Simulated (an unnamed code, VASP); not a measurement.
# Cross-check of MgO between VASP and the unnamed code

Wanted: the spread between two codes on one cell, functional and k mesh. The cell comes out of the VASP series on this material, whose earlier steps may have relaxed, scaled or displaced it; both programs get it as it stands.

Calculated with the unnamed code; plane waves, with VASP 6.6.1 beside it; relaxation of cell and atoms at r2SCAN.

**1. The starting structure**

It takes space group Fm-3m (No. 225, cubic). Conventional cell: a = 4.194 Å, b = 4.194 Å, c = 4.194 Å, α = 90.00°, β = 90.00°, γ = 90.00°. Nearest to Mg lie 6 O at 2.10 Å. O has 6 Mg at 2.10 Å nearest. Farther neighbours and most contacts between anions are not listed.

**2. The unnamed code: relaxation of cell and atoms, r2SCAN**

The unnamed code runs on its default PAW (the set named soft_2) files.

The relaxed volume is the usual yardstick between codes: its relative difference is about their pressure difference at one cell divided by the bulk modulus.

input.yaml

```yaml
crystal:
  lattice:
    - [0.0, 2.0967944918, 2.0967944918]
    - [2.0967944918, 0.0, 2.0967944918]
    - [2.0967944918, 2.0967944918, 0.0]
  atoms:
    - { symbol: Mg, position: [0.0, 0.0, 0.0] }
    - { symbol: O, position: [0.5, 0.5, 0.5] }
hamiltonian:
  xc: r2scan
  pseudopotentials: { kind: paw }
kpoints:
  mp_grid: { grid: [8, 8, 8] }
scf:
  occupations: { method: gaussian, width: 0.03 }
relax:
  f_tol: 0.01
  max_steps: 60
  cell: { stress_tol: 0.05 }
output:
  forces: true
  stress: true
```

On the command line:

```sh
> dft run input.yaml --threads 4 --pin off --max-ram 9216MiB --backend cpu --events-out ev --progress --plain --runs-dir out
```

Numbers of over 12 decimals in the logs are rounded to 6 here.

What it wrote:

```text
Engine: dft, x86_64-unknown-linux-gnu
Pseudopotentials: kind: paw
Pseudopotential: Mg, paw, valence charge 10, recommended cutoff 500 eV (meta_gga), Mg.paw
Pseudopotential: O, paw, valence charge 6, recommended cutoff 500 eV (meta_gga), O.paw
Functional definition: r2SCAN
  parameter k0 = 0.174
  parameter k1 = 0.065
  parameter a1 = 4.9479
  exchange = r2scan_x(k0 = k0, k1 = k1, a1 = a1)
  correlation = r2scan_c
Crystal: 2 atoms, lattice volume = 18.437 Å³
Basis set: ecut = 500 eV, 459 PW (Γ), exchange–correlation on 96×96×96 points (64 copies of the dense FFT grid, shifted against one another)
Bands: 12, of which v1, the nominal top of the filled ones, is band 8 counted from 1 (7 counted from 0)
Symmetry: 48 space group operations
Space group: Fm-3m (ITA 225), of the structure as read, at distance tolerance 2.6e-5 Å
k-points: 29 of 512
Non-local potential: Mg, projectors of the file, l = 0: 3, l = 1: 2, l = 2: 1
Non-local potential: O, projectors of the file, l = 0: 2, l = 1: 2, l = 2: 1
PAW form: soft (Blöchl's): semilocal exchange-correlation on the pseudo side does not see the compensation charge
PAW frozen core: Mg, regenerated for the run's functional (the file was generated under x = pbe(κ = 0.804, μ = 0.219515), c = pbe(β = 0.066725))
PAW frozen core: O, regenerated for the run's functional (the file was generated under x = pbe(κ = 0.804, μ = 0.219515), c = pbe(β = 0.066725))
PAW one-centre angular grid: Mg, 302 points (default); XC on 224 Gauss nodes
PAW one-centre angular grid: O, 302 points (default); XC on 160 Gauss nodes
Initial density: superposition of atomic densities (neutral atoms: chi_scale 0, normalization atom), corrected by the library's trained network
Initial wavefunctions: pseudopotential atomic-orbital guess
Functional: x = r2scan, c = r2scan; τ floored in thin density (d = 2e-4 eV/Å³)
SCF iter   1: F=—  HF=-2498.248757 eV  |F-HF|=—  |Δ(HF+E_count)|=         —  Δρ=9.84e-3  dr2=1.02e-2  dr2_τ=7.29e-2  ethr=1.77e-3  ⟨swp⟩=5.9  Hψ=2076  notcnv=0
preconditioner: auto → none  [insulator: Δε(μ)=5.679 eV  Ē_g=20.161 eV  σ=0.030 eV  W_gap=1.00  n_scr=8 (ndim 8)  ℏωp=24.5 eV  f_vac=0.000  D(μ)=0.00/eV (n_scr^D=0)  ε∞_Penn≈2.5]
SCF iter   2: F=—  HF=-2498.334357 eV  |F-HF|=—  |Δ(HF+E_count)|=   8.56e-2  Δρ=4.74e-3  dr2=1.61e-3  dr2_τ=2.38e-4  ethr=6.38e-5  ⟨swp⟩=2.9  Hψ=986  notcnv=0
SCF iter   3: F=—  HF=-2498.334416 eV  |F-HF|=—  |Δ(HF+E_count)|=   5.98e-5  Δρ=9.64e-4  dr2=9.01e-5  dr2_τ=1.49e-5  ethr=1.00e-5  ⟨swp⟩=3.0  Hψ=574  notcnv=0
SCF iter   4: F=—  HF=-2498.334410 eV  |F-HF|=—  |Δ(HF+E_count)|=   6.36e-6  Δρ=2.55e-4  dr2=7.86e-6  dr2_τ=1.18e-6  ethr=5.63e-7  ⟨swp⟩=2.3  Hψ=442  notcnv=0
iter 5 did not close the SCF: its close was put off for the readings that it lacked (scf_convergence_deferred on its scf_iter line)
SCF iter   5: F=-2498.334408 eV  HF=-2498.334408 eV  |F-HF|=8.52e-8  |Δ(HF+E_count)|=   2.25e-6  Δρ=2.85e-5  dr2=6.54e-8  dr2_τ=2.02e-8  ethr=4.91e-8  ⟨swp⟩=2.0  Hψ=453  notcnv=0
SCF iter   6: F=-2498.334408 eV  HF=-2498.334408 eV  |F-HF|=3.48e-10  |Δ(HF+E_count)|=   1.04e-7  Δρ=9.49e-6  dr2=3.41e-9  dr2_τ=1.28e-9  ethr=4.09e-10  ⟨swp⟩=2.1  Hψ=1153  notcnv=0
SCF 1 converged in 6 iterations: F = -2498.334408 eV  dr2 = 3.41e-9
  greatest PAW one-centre occupation: 1.000 electrons in one spin orbital (limit 2), on the Mg atom at site 0 (counted from 0), in its partial waves of l = 0
relax step   1: F+E_penalty+E_count = -2498.33440783 eV  Δ(F+E_penalty+E_count) = +0.000e0 eV  max|allowed force component| = 5.469e-29 eV/Å  Δτ_max = 0.0000 Å  P = +1.314 GPa  Ω = 18.437 Å³  (6 SCF iters, dr2 threshold 1.00e-7 eV, accepted)
[...]
relax step   2: F+E_penalty+E_count = -2498.33477092 eV  Δ(F+E_penalty+E_count) = -3.631e-4 eV  max|allowed force component| = 3.096e-30 eV/Å  Δτ_max = 0.0000 Å  P = +0.749 GPa  Ω = 18.498 Å³  energy of the carried Pulay correction = -3.045e-5 eV  (4 SCF iters, dr2 threshold 2.00e-7 eV, accepted)
[...]
relax step   3: F+E_penalty+E_count = -2498.33492371 eV  Δ(F+E_penalty+E_count) = -1.528e-4 eV  max|allowed force component| = 3.589e-29 eV/Å  Δτ_max = 0.0000 Å  P = +0.010 GPa  Ω = 18.580 Å³  energy of the carried Pulay correction = -7.098e-5 eV  (4 SCF iters, dr2 threshold 2.00e-7 eV, accepted)
[...]
relax step   4: F+E_penalty+E_count = -2498.33498474 eV  Δ(F+E_penalty+E_count) = -6.103e-5 eV  max|allowed force component| = 3.129e-29 eV/Å  Δτ_max = 0.0000 Å  P = +0.008 GPa  Ω = 18.580 Å³  stress off target by 7.50e-3 GPa  SCF on the basis re-selected at this cell (its energy is not comparable with the rows above)  (5 SCF iters)
basis re-selected at this cell: Δ(F+E_penalty+E_count) = -6.103e-5 eV, ΔP = -0.002 GPa vs the last step (what re-selecting the basis moved, of the pressure what is left beyond the Pulay correction that the steps carried, after the strain that the cell walked since its last selection, with what the two solves' SCF thresholds leave and, on support functions, any second-order correction that the steps lacked; it is no m [...]
SCF converged after 5 iterations
Free energy (F): -2498.334985 eV
Harris-Foulkes:  -2498.334985 eV  (|F-HF|=6.37e-12)
Internal energy: -2498.334985 eV  (E = F + TS)
E sigma→0 (E₀):  -2498.334985 eV
Fermi energy:    10.627872 eV
--- Per-component energies (eV) ---
  E_band       = -311.238657
  E_kinetic    = 256.747077
  E_local      = -1601.557532  (includes V_loc(G=0)·N_el)
  E_nonlocal   = 142.538337
  E_hartree    = 554.990929
  E_xc         = -103.293553
  E_vxc        = -149.070395  (∫ρ·V_xc dr)
  E_paw        = -455.984055  (= ΣΔE_a)
  E_vpaw       = -79.516062  (= ΣTr[D̂ρ^β])
  E_aug_tail   = 0.001032  (compensation charges beyond the density's cutoff)
  E_vtau       = 9.637020  (kinetic-family band-sum trace: ∫τ·v_τ [+ j·A + Jᵃ·Aᵃ] dr)
  E_ewald      = -1291.719070
  E_core_change = -0.058149  (= ΣΔE_core)
  E_smearing   = -0.000000  (= −TS)
  E_closure    = -0.000000  (closes the sum)
  Σ components = -2498.334985   (vs F -2498.334985, Δ=0.00e0)
--- Forces (eV/Å), atoms counted from 1 ---
  atom   1  Mg     0.00000000    -0.00000000    -0.00000000
  atom   2  O     -0.00000000     0.00000000    -0.00000000
  max |Σ_I F_I| component: 5.52e-29 eV/Å
--- Stress (GPa, compression-positive) ---
        0.007502       0.000000      -0.000000
       -0.000000       0.007502       0.000000
       -0.000000       0.000000       0.007502
  P = ⅓ Tr σ = 0.0075 GPa (0.075 kbar)
--- Relaxed structure (3 steps of the walk, 3 accepted, 1 SCFs on fresh bases) ---
  F+E_penalty+E_count = -2498.33498474 eV   max|allowed force component| = 3.129e-29 eV/Å   (the final SCF, on the basis selected at the relaxed cell)
  cell:  # Å, volume = 18.5802 Å³
    - [0, 2.102196, 2.102196]
    - [2.102196, 0, 2.102196]
    - [2.102196, 2.102196, 0.0]
  atoms:
    - { symbol: Mg, position: [0, 0, 0] }
    - { symbol: O, position: [0.500000, 0.500000, 0.500000] }
```

Elapsed: 1.6 s, on 4 threads of AMD EPYC 9R14 (Zen 4), shared host; peak memory 0.4 GiB.

**3. VASP: relaxation of cell and atoms, r2SCAN**

The same cell, functional, mesh and smearing now go to VASP, with its own data sets and cutoff.

Lines of VASP's logs that name or quote its potential files are left out.

INCAR

```
SYSTEM = MgO
PREC = Accurate
ENCUT = 560
EDIFF = 1E-07
NELM = 100
ISMEAR = 0
SIGMA = 0.03
LREAL = .FALSE.
ALGO = Normal
METAGGA = R2SCAN
LASPH = .TRUE.
NBANDS = 10
LORBIT = 11
LWAVE = .FALSE.
LCHARG = .FALSE.
KPAR = 4
IBRION = 2
NSW = 50
ISIF = 3
EDIFFG = -0.002
```

POSCAR

```
MgO
1.0
    0.0000000000      2.0967944918      2.0967944918
    2.0967944918      0.0000000000      2.0967944918
    2.0967944918      2.0967944918      0.0000000000
Mg O
1 1
Direct
    0.0000000000      0.0000000000      0.0000000000
    0.5000000000      0.5000000000      0.5000000000
```

KPOINTS

```
Automatic mesh
0
Gamma
8 8 8
0 0 0
```

PAW data sets: Mg and O (PBE family, release 64).

On the command line:

```sh
> mpirun -np 4 vasp_std
```

What it wrote:

```text
[banner, memory and clock lines left out]
running    4 mpi-ranks, on    1 nodes
 distrk:  each k-point on    1 cores,    4 groups
 distr:  one band on    1 cores,    1 groups

 POSCAR found type information on POSCAR MgO
 POSCAR found :  2 types and       2 ions
|                                                                             |
|               ----> ADVICE to this user running VASP <----                  |
|                                                                             |
|     You enforced a specific xc type in the INCAR file but a different       |
|     [... a line on the potential file left out ...]
|     I HOPE YOU KNOW WHAT YOU ARE DOING!                                     |
|                                                                             |

 LDA part: xc-table for (None), standard interpolation
 POSCAR, INCAR and KPOINTS ok, starting setup
 FFT: planning ... GRIDC
 FFT: planning ... GRID_SOFT
 FFT: planning ... GRID
 WAVECAR not read
 entering main loop
       N       E                     dE             d eps       ncg     rms          rms(c)
DAV:   1     0.131312540039E+02    0.13131E+02   -0.49745E+03   628   0.773E+02
DAV:   2    -0.191066410358E+02   -0.32238E+02   -0.30837E+02   678   0.157E+02
DAV:   3    -0.198378302271E+02   -0.73119E+00   -0.73076E+00   676   0.220E+01
DAV:   4    -0.198397928606E+02   -0.19626E-02   -0.19626E-02   652   0.127E+00
DAV:   5    -0.198397998439E+02   -0.69833E-05   -0.69833E-05   648   0.754E-02    0.683E+00
DAV:   6    -0.160869249331E+02    0.37529E+01   -0.56377E+00   594   0.141E+01    0.196E+00
DAV:   7    -0.161536178747E+02   -0.66693E-01   -0.22881E-01   626   0.374E+00    0.143E+00
DAV:   8    -0.161657434161E+02   -0.12126E-01   -0.55762E-02   590   0.257E+00    0.473E-01
DAV:   9    -0.161630230980E+02    0.27203E-02   -0.88925E-03   614   0.681E-01    0.126E-01
DAV:  10    -0.161629964404E+02    0.26658E-04   -0.84349E-04   630   0.228E-01    0.210E-02
DAV:  11    -0.161630131515E+02   -0.16711E-04   -0.78090E-06   616   0.302E-02    0.627E-03
DAV:  12    -0.161630143079E+02   -0.11564E-05   -0.51380E-07   660   0.541E-03    0.297E-03
DAV:  13    -0.161630141841E+02    0.12378E-06   -0.66214E-07   594   0.592E-03    0.104E-04
DAV:  14    -0.161630139320E+02    0.25206E-06   -0.23242E-09   310   0.539E-04    0.872E-05
DAV:  15    -0.161630138574E+02    0.74618E-07   -0.51749E-10   310   0.162E-04
   1 F= -.16163014E+02 E0= -.16163014E+02  d E =-.161630E+02
 curvature:   0.00 expect dE= 0.000E+00 dE for cont linesearch  0.000E+00
 trial: gam= 0.00000 g(F)=  0.480E-60 g(S)=  0.310E-05 ort = 0.000E+00 (trialstep = 0.100E+01)
 search vector abs. value=  0.310E-05
 bond charge predicted
       N       E                     dE             d eps       ncg     rms          rms(c)
DAV:   1    -0.161630265933E+02   -0.12661E-04   -0.23732E-04   600   0.136E-01    0.252E-02
DAV:   2    -0.161630131988E+02    0.13394E-04   -0.62520E-05   614   0.508E-02    0.315E-03
DAV:   3    -0.161630144404E+02   -0.12416E-05   -0.91775E-07   588   0.931E-03    0.136E-03
DAV:   4    -0.161630145219E+02   -0.81462E-07   -0.80900E-08   308   0.220E-03
   2 F= -.16163015E+02 E0= -.16163015E+02  d E =-.664445E-06
 trial-energy change:   -0.000001  1 .order   -0.000001   -0.000003    0.000001
 step:   0.6206(harm=  0.7823)  dis= 0.00000  next Energy=   -16.163015 (dE=-0.853E-06)
 reached required accuracy - stopping structural energy minimisation
```

OUTCAR, selected parts (step 3):

```text
ion  position               nearest neighbor table
   1  0.000  0.000  0.000-   2 2.10   2 2.10   2 2.10   2 2.10   2 2.10   2 2.10
   2  0.500  0.500  0.500-   1 2.10   1 2.10   1 2.10   1 2.10   1 2.10   1 2.10

  LATTYP: Found a face centered cubic cell.
 ALAT       =     4.1935889836

 Subroutine GETGRP returns: Found 48 space group operations
 (whereof 48 operations were pure point group operations)

The static configuration has the point symmetry O_h .

 Found     29 irreducible k-points:

   k-points           NKPTS =     29   k-points in BZ     NKDIM =     29   number of bands    NBANDS=     10

   dimension x,y,z NGX =    24 NGY =   24 NGZ =   24
   dimension x,y,z NGXF=    48 NGYF=   48 NGZF=   48

   ENCUT  =  560.0 eV  41.16 Ry    6.42 a.u.   5.72  5.72  5.72*2*pi/ulx,y,z

   NELECT =       8.0000    total number of electrons

 k-points in reciprocal lattice and weights: Automatic mesh
   0.00000000  0.00000000  0.00000000       0.002
   0.12500000  0.00000000  0.00000000       0.016
   0.25000000  0.00000000  0.00000000       0.016
   0.37500000  0.00000000  0.00000000       0.016
   0.50000000  0.00000000  0.00000000       0.008
   0.12500000  0.12500000  0.00000000       0.012
   0.25000000  0.12500000  0.00000000       0.047
   0.37500000  0.12500000  0.00000000       0.047
   0.50000000  0.12500000  0.00000000       0.047
[...]
-0.37500000  0.50000000  0.12500000       0.023
  -0.25000000  0.50000000  0.25000000       0.012

 average (electrostatic) potential at core
       1 -38.1530       2 -73.1945

 E-fermi :   3.1142

 k-point     1 :       0.0000    0.0000    0.0000
  band No.  band energies     occupation
      1     -15.3968      2.00000
      2       2.8689      2.00000
      3       2.8689      2.00000
      4       2.8689      2.00000
      5       8.6037      0.00000
      6      19.7789      0.00000
      7      19.7789      0.00000
      8      19.7789      0.00000
      9      23.9615      0.00000
    ...

 k-point     2 :       0.1250    0.0000    0.0000
  band No.  band energies     occupation
      1     -15.2330      2.00000
      2       1.9367      2.00000
      3       2.7606      2.00000
      4       2.7606      2.00000
      5       9.5041      0.00000
      6      18.1028      0.00000
      7      20.1646      0.00000
      8      20.1646      0.00000
      9      24.8021      0.00000
    ...

 k-point     3 :       0.2500    0.0000    0.0000
  band No.  band energies     occupation
      1     -14.8088      2.00000
      2       0.2074      2.00000
      3       2.5108      2.00000
      4       2.5108      2.00000
      5      10.9772      0.00000
      6      16.5878      0.00000
      7      20.7264      0.00000
      8      20.7264      0.00000
      9      24.4167      0.00000
    ...

  Total       -0.0018206     -0.0018206     -0.0018206     -0.0000000     -0.0000000      0.0000000
  in kB       -0.1581304     -0.1581304     -0.1581304     -0.0000000     -0.0000000      0.0000000
  external PRESSURE =      -0.1581304 kB  Pullay stress =       0.0000000 kB

  energy-cutoff  :      560.00
  volume of cell :       18.45
      direct lattice vectors                 reciprocal lattice vectors
     0.000000000  2.097125342  2.097125342    -0.238421610  0.238421610  0.238421610
     2.097125342  0.000000000  2.097125342     0.238421610 -0.238421610  0.238421610
     2.097125342  2.097125342  0.000000000     0.238421610  0.238421610 -0.238421610

 POSITION                                       TOTAL-FORCE (eV/Angst)
 -----------------------------------------------------------------------------------
      2.09713      2.09713      0.00000         0.000000     -0.000000      0.000000
      2.09713      2.09713      2.09713        -0.000000      0.000000     -0.000000
 -----------------------------------------------------------------------------------
    total drift:                               -0.000000     -0.000000      0.000000

  FREE ENERGIE OF THE ION-ELECTRON SYSTEM (eV)
  ---------------------------------------------------
  free  energy   TOTEN  =       -16.1630145219 eV

  energy  without entropy=      -16.1630145219  energy(sigma->0) =      -16.16301452

 reached required accuracy - stopping structural energy minimisation

 total charge
# of ion       s       p       d       tot
------------------------------------------
    1        0.141   0.178   0.076   0.395
    2        1.543   3.596   0.000   5.139
--------------------------------------------------
tot          1.684   3.774   0.076   5.534

[... 3 further parts left out ...]
```

**4. Side by side**

Known differences besides the PAW data sets themselves: VASP keeps PBE cores, the unnamed code makes them for the functional; both relaxations stop at a tolerance, which leaves soft axes loose, and VASP keeps its plane-wave basis; the data sets hold 16 valence electrons in the unnamed code (default PAW (the set named soft_2) files) and 8 in VASP; the cutoff is 500 eV in the unnamed code and 560 eV in VASP; the unnamed code adds a Pulay correction to the stress that steers its cell, VASP none. Total energies have different zeros and are not compared.

Compared:

| quantity | unnamed code | VASP | difference |
| --- | --- | --- | --- |
| volume (Å³) | 18.58 | 18.45 | +0.73 % |
| edge a after relaxation, in the typed setting (Å) | 2.973 | 2.966 | +0.24 % |

The walks stopped with 0.01 GPa left in the unnamed code and -0.02 GPa in VASP; each walk ends within a tolerance, so the volume difference is uncertain by about these residues over the bulk modulus, most in soft cells.

**5. Summary of results**

| Quantity | Value |
| --- | --- |
| difference in volume (relaxation of cell and atoms, r2SCAN) | 0.73 % |

**Reading.** The difference in volume is 0.73 % (relaxation of cell and atoms, r2SCAN), within the 1.2 % picked in this series as the mark of a large difference, as far as the stopping tolerances let one tell. How closely two codes agree says nothing of how well the functional describes the real material.

[Lines on the potential files, build, host, timing and source positions are cut from VASP's logs without a mark.]

[Logs are printed without paths, hosts, clocks, repeated set-up lines and the standing remarks that a program may print on its own settings, such as how far it seeks lower states.]

[Hosts, paths, dates, database ids (printed as entryN), source tags and the programs' standing remarks are cut or masked in the printed files.]
